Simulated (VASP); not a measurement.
**Input and output of a VASP PBE single-point calculation on CaC2 (strained database structure)**

INCAR

```
IBRION = -1
ENCUT = 520
GGA = PE
NBANDS = 16
ISIF = 2
ISMEAR = -1
SIGMA = 0.02
LASPH = .TRUE.
NSW = 0
PREC = Accurate
NELM = 120
LWAVE = .FALSE.
LREAL = .FALSE.
LCHARG = .FALSE.
EDIFF = 1E-7
```

KPOINTS

```
KPOINTS created by Atomic Simulation Environment
0
Gamma
10 10 10
0 0 0
```

KPOINTS_OPT

```
special points
10
Reciprocal
0.0000000000 0.0000000000 0.0000000000 1
0.0000000000 0.0000000000 0.5000000000 1
0.2500000000 0.2500000000 0.2500000000 1
0.0000000000 0.5000000000 0.0000000000 1
0.5000000000 0.5000000000 -0.5000000000 1
0.3414510410 0.6585489590 -0.3414510410 1
-0.3414510410 0.3414510410 0.3414510410 1
-0.1829020820 0.1829020820 0.5000000000 1
0.5000000000 0.5000000000 -0.1829020820 1
0.3645830000 0.3645830000 -0.3645830000 1
```

POSCAR

```
Ca C
 1.0000000000000000
    -1.9332544022000000    1.9332544022000000    3.1034102233000000
     1.9332544022000000   -1.9332544022000000    3.1034102233000000
     1.9332544022000000    1.9332544022000000   -3.1034102233000000
 Ca  C
   1   2
Cartesian
 -0.0000000000000000 -0.0000000000000000 -0.0000000000000000
  0.0000000000000000 -0.0000000000000000  3.7271585504904778
 -0.0000000000000000  0.0000000000000000  2.4796618961095218
```

VASP ran with the recommended PBE PAW datasets (18 valence electrons in the cell).

Command

```
mpirun -np 1 vasp_std
```

OSZICAR

```
N       E                     dE             d eps       ncg     rms          rms(c)
DAV:   1     0.119087142916E+03    0.11909E+03   -0.89243E+03  3264   0.107E+03
DAV:   2    -0.171456889541E+02   -0.13623E+03   -0.13068E+03  4224   0.272E+02
DAV:   3    -0.227496637039E+02   -0.56040E+01   -0.55823E+01  4240   0.545E+01
DAV:   4    -0.229980282333E+02   -0.24836E+00   -0.24826E+00  5328   0.955E+00
DAV:   5    -0.229997824714E+02   -0.17542E-02   -0.17542E-02  4040   0.874E-01    0.909E+00
DAV:   6    -0.204866597584E+02    0.25131E+01   -0.50649E+00  3632   0.120E+01    0.436E+00
DAV:   7    -0.202813427710E+02    0.20532E+00   -0.15459E+00  4640   0.631E+00    0.182E+00
DAV:   8    -0.202923365402E+02   -0.10994E-01   -0.24219E-01  4184   0.315E+00    0.496E-01
DAV:   9    -0.202829700273E+02    0.93665E-02   -0.36216E-02  4088   0.116E+00    0.145E-01
DAV:  10    -0.202836636727E+02   -0.69365E-03   -0.54713E-03  5032   0.444E-01    0.793E-02
DAV:  11    -0.202838399609E+02   -0.17629E-03   -0.28787E-04  4576   0.111E-01    0.566E-02
DAV:  12    -0.202837692008E+02    0.70760E-04   -0.31208E-04  4128   0.124E-01    0.762E-03
DAV:  13    -0.202837716049E+02   -0.24040E-05   -0.28496E-05  4344   0.350E-02    0.600E-03
DAV:  14    -0.202837711196E+02    0.48526E-06   -0.96758E-07  4504   0.773E-03    0.319E-03
DAV:  15    -0.202837705571E+02    0.56247E-06   -0.72826E-07  3856   0.515E-03    0.409E-04
DAV:  16    -0.202837706457E+02   -0.88565E-07   -0.35855E-08  1752   0.153E-03
   1 F= -.20283771E+02 E0= -.20283771E+02  d E =-.558938E-12
       N       E                     dE             ncg
DAV:   1     0.150715319611E+04   -0.66086E+04      320
DAV:   2     0.286323014708E+03   -0.12208E+04      432
DAV:   3     0.240298530449E+03   -0.46024E+02      432
DAV:   4     0.238124810481E+03   -0.21737E+01      488
DAV:   5     0.238109267382E+03   -0.15543E-01      416
DAV:   6     0.238108896547E+03   -0.37083E-03      464
DAV:   7     0.238108894090E+03   -0.24572E-05      408
DAV:   8     0.238108893992E+03   -0.97603E-07      400
```

From OUTCAR

```
k-points           NKPTS =    102   k-points in BZ     NKDIM =    102   number of bands    NBANDS=     16

   NELECT =      18.0000    total number of electrons

   dimension x,y,z NGX =    32 NGY =   32 NGZ =   32
   dimension x,y,z NGXF=    64 NGYF=   64 NGZF=   64

  energy-cutoff  :      520.00
  volume of cell :       46.40
      direct lattice vectors                 reciprocal lattice vectors
    -1.933254402  1.933254402  3.103410223     0.000000000  0.258631249  0.161113087
     1.933254402 -1.933254402  3.103410223     0.258631249  0.000000000  0.161113087
     1.933254402  1.933254402 -3.103410223     0.258631249  0.258631249  0.000000000

 k-points in reciprocal lattice and weights: KPOINTS created by Atomic Simulation Env
   0.00000000  0.00000000  0.00000000       0.001
   0.10000000  0.00000000 -0.00000000       0.008
   0.20000000  0.00000000 -0.00000000       0.008
   0.30000000  0.00000000 -0.00000000       0.008
   0.40000000  0.00000000 -0.00000000       0.008
   0.50000000  0.00000000 -0.00000000       0.004
   0.10000000  0.10000000 -0.00000000       0.008
   0.20000000  0.10000000 -0.00000000       0.016
   ...

 E-fermi :   2.0074

 k-point     1 :       0.0000    0.0000    0.0000
  band No.  band energies     occupation
      1     -37.1313      2.00000
      2     -18.1601      2.00000
      3     -18.1601      2.00000
      4     -18.0215      2.00000
      5     -11.2901      2.00000
      6      -1.0883      2.00000
      7      -0.5437      2.00000
      8       0.7042      2.00000
      9       0.7042      2.00000
     10       4.7742      0.00000
     11       4.7742      0.00000
     12       6.2280      0.00000
     13       6.8725      0.00000
     14       7.6490      0.00000
     15      11.2196      0.00000
     16      11.2196      0.00000

 k-point     2 :       0.1000    0.0000   -0.0000
  band No.  band energies     occupation
      1     -37.1301      2.00000
      2     -18.1754      2.00000
      3     -18.1602      2.00000
      4     -18.0269      2.00000
      5     -11.2454      2.00000
      6      -1.3976      2.00000
      7      -0.3116      2.00000
      8       0.5990      2.00000
      9       0.6006      2.00000
     10       4.8660      0.00000
     11       4.9330      0.00000
     12       6.3478      0.00000
     13       7.1067      0.00000
     14       7.8341      0.00000
     15      10.9616      0.00000
     16      11.0750      0.00000

 k-point     3 :       0.2000    0.0000   -0.0000
  band No.  band energies     occupation
      1     -37.1272      2.00000
      2     -18.2168      2.00000
      3     -18.1602      2.00000
      4     -18.0391      2.00000
      5     -11.1272      2.00000
      6      -1.8749      2.00000
      7      -0.1733      2.00000
      8       0.3537      2.00000
      9       0.4961      2.00000
     10       5.1493      0.00000
     11       5.3756      0.00000
     12       6.6951      0.00000
     13       7.7182      0.00000
     14       8.3294      0.00000
     15      10.3114      0.00000
     16      10.6323      0.00000

 k-point     4 :       0.3000    0.0000   -0.0000
  band No.  band energies     occupation
      1     -37.1235      2.00000
      2     -18.2690      2.00000
      3     -18.1603      2.00000
      4     -18.0517      2.00000
      5     -10.9787      2.00000
      6      -2.3087      2.00000
      7      -0.3762      2.00000
      8       0.0854      2.00000
      9       0.6407      2.00000
     10       5.6212      0.00000
     11       6.0422      0.00000
     12       7.2344      0.00000
     13       8.4126      0.00000
     14       8.9737      0.00000
     15       9.5550      0.00000
     16       9.9045      0.00000

 k-point     5 :       0.4000    0.0000   -0.0000
  band No.  band energies     occupation
      1     -37.1205      2.00000
      2     -18.3113      2.00000
      3     -18.1604      2.00000
      4     -18.0608      2.00000
      5     -10.8563      2.00000
      6      -2.6133      2.00000
      7      -0.5937      2.00000
      8      -0.1097      2.00000
      9       0.7999      2.00000
     10       6.2103      0.00000
     11       6.8724      0.00000
     12       7.8149      0.00000
     13       8.3263      0.00000
     14       8.9717      0.00000
     15       9.4957      0.00000
     16       9.5519      0.00000

 k-point     6 :       0.5000    0.0000   -0.0000
  band No.  band energies     occupation
      1     -37.1194      2.00000
      2     -18.3274      2.00000
      3     -18.1604      2.00000
      4     -18.0640      2.00000
      5     -10.8089      2.00000
      6      -2.7234      2.00000
      7      -0.6758      2.00000
      8      -0.1800      2.00000
      9       0.8610      2.00000
     10       6.5901      0.00000
     11       7.5788      0.00000
     12       7.9172      0.00000
     13       8.1004      0.00000
     14       8.2261      0.00000
     15       9.7484      0.00000
     16       9.7808      0.00000

 k-point     7 :       0.1000    0.1000   -0.0000
  band No.  band energies     occupation
      1     -37.1286      2.00000
      2     -18.1831      2.00000
      3     -18.1709      2.00000
      4     -18.0369      2.00000
      5     -11.1872      2.00000
      6      -1.8176      2.00000
      7       0.0065      2.00000
      8       0.4965      2.00000
      9       0.5188      2.00000
     10       4.8692      0.00000
     11       5.4875      0.00000
     12       6.4065      0.00000
     13       7.2852      0.00000
     14       8.1081      0.00000
     15      10.4180      0.00000
     16      10.9841      0.00000

 k-point     8 :       0.2000    0.1000   -0.0000
  band No.  band energies     occupation
      1     -37.1255      2.00000
      2     -18.2217      2.00000
      3     -18.1746      2.00000
      4     -18.0493      2.00000
      5     -11.0709      2.00000
      6      -2.2057      2.00000
      7      -0.1257      2.00000
      8       0.2358      2.00000
      9       0.7017      2.00000
     10       5.1177      0.00000
     11       6.1844      0.00000
     12       6.7287      0.00000
     13       7.7281      0.00000
     14       8.6879      0.00000
     15       9.5827      0.00000
     16      10.6090      0.00000

 k-point     9 :       0.3000    0.1000   -0.0000
  band No.  band energies     occupation
      1     -37.1220      2.00000
      2     -18.2713      2.00000
      3     -18.1742      2.00000
      4     -18.0598      2.00000
      5     -10.9399      2.00000
      6      -2.5011      2.00000
      7      -0.4002      2.00000
      8      -0.0365      2.00000
      9       0.8958      2.00000
     10       5.6091      0.00000
     11       6.8857      0.00000
     12       7.2799      0.00000
     13       8.2615      0.00000
     14       8.6208      0.00000
     15       9.4376      0.00000
     16       9.9753      0.00000

 k-point    10 :       0.4000    0.1000   -0.0000
  band No.  band energies     occupation
      1     -37.1194      2.00000
      2     -18.3090      2.00000
      3     -18.1724      2.00000
      4     -18.0657      2.00000
      5     -10.8444      2.00000
      6      -2.6519      2.00000
      7      -0.6138      2.00000
      8      -0.2061      2.00000
      9       0.9594      2.00000
     10       6.2366      0.00000
     11       7.0706      0.00000
     12       7.8269      0.00000
     13       8.2093      0.00000
     14       8.9282      0.00000
     15       9.2902      0.00000
     16       9.7612      0.00000

 k-point    11 :       0.5000    0.1000    0.0000
  band No.  band energies     occupation
      1     -37.1188      2.00000
      2     -18.3205      2.00000
      3     -18.1704      2.00000
      4     -18.0653      2.00000
      5     -10.8224      2.00000
      6      -2.6168      2.00000
      7      -0.7074      2.00000
      8      -0.2260      2.00000
      9       0.8862      2.00000
     10       6.0968      0.00000
     11       7.1317      0.00000
     12       8.1442      0.00000
     13       8.2786      0.00000
     14       8.9195      0.00000
     15       9.4893      0.00000
     16       9.8212      0.00000

 k-point    12 :      -0.4000    0.1000    0.0000
  band No.  band energies     occupation
      1     -37.1204      2.00000
      2     -18.3022      2.00000
      3     -18.1690      2.00000
      4     -18.0582      2.00000
      5     -10.8830      2.00000
      6      -2.3856      2.00000
      7      -0.6759      2.00000
      8      -0.0946      2.00000
      9       0.7099      2.00000
     10       5.3395      0.00000
     11       7.0263      0.00000
     12       7.9603      0.00000
     13       8.3205      0.00000
     14       8.9532      0.00000
     15       9.7072      0.00000
     16      10.0234      0.00000

 ...

  Total        0.4173020      0.4173020      3.3372316      0.0000000      0.0000000      0.0000000
  in kB       14.4106592     14.4106592    115.2443760      0.0000000      0.0000000      0.0000000
  external PRESSURE =      48.0218981 kB  Pullay stress =       0.0000000 kB

 POSITION                                       TOTAL-FORCE (eV/Angst)
 -----------------------------------------------------------------------------------
      0.00000      0.00000      0.00000         0.000000      0.000000     -0.000000
      0.00000      0.00000      3.72716         0.000000      0.000000      0.777278
      0.00000      0.00000      2.47966        -0.000000     -0.000000     -0.777278
 -----------------------------------------------------------------------------------
    total drift:                               -0.000000     -0.000000      0.000000

  FREE ENERGIE OF THE ION-ELECTRON SYSTEM (eV)
  ---------------------------------------------------
  free  energy   TOTEN  =       -20.2837706457 eV

  energy  without entropy=      -20.2837706457  energy(sigma->0) =      -20.28377065
```

```json
{
 "gap between bands v and c": "1.30 eV",
 "least direct gap": "2.40 eV",
 "pressure": "4.8 GPa",
 "largest force": "0.78 eV/Å"
}
```

Band v is the last that the valence electrons fill when counted band by band, and c is the next.

The run took about 58 s on one core of a shared host (Intel Xeon Platinum 8488C) and held 0.24 GiB at most.
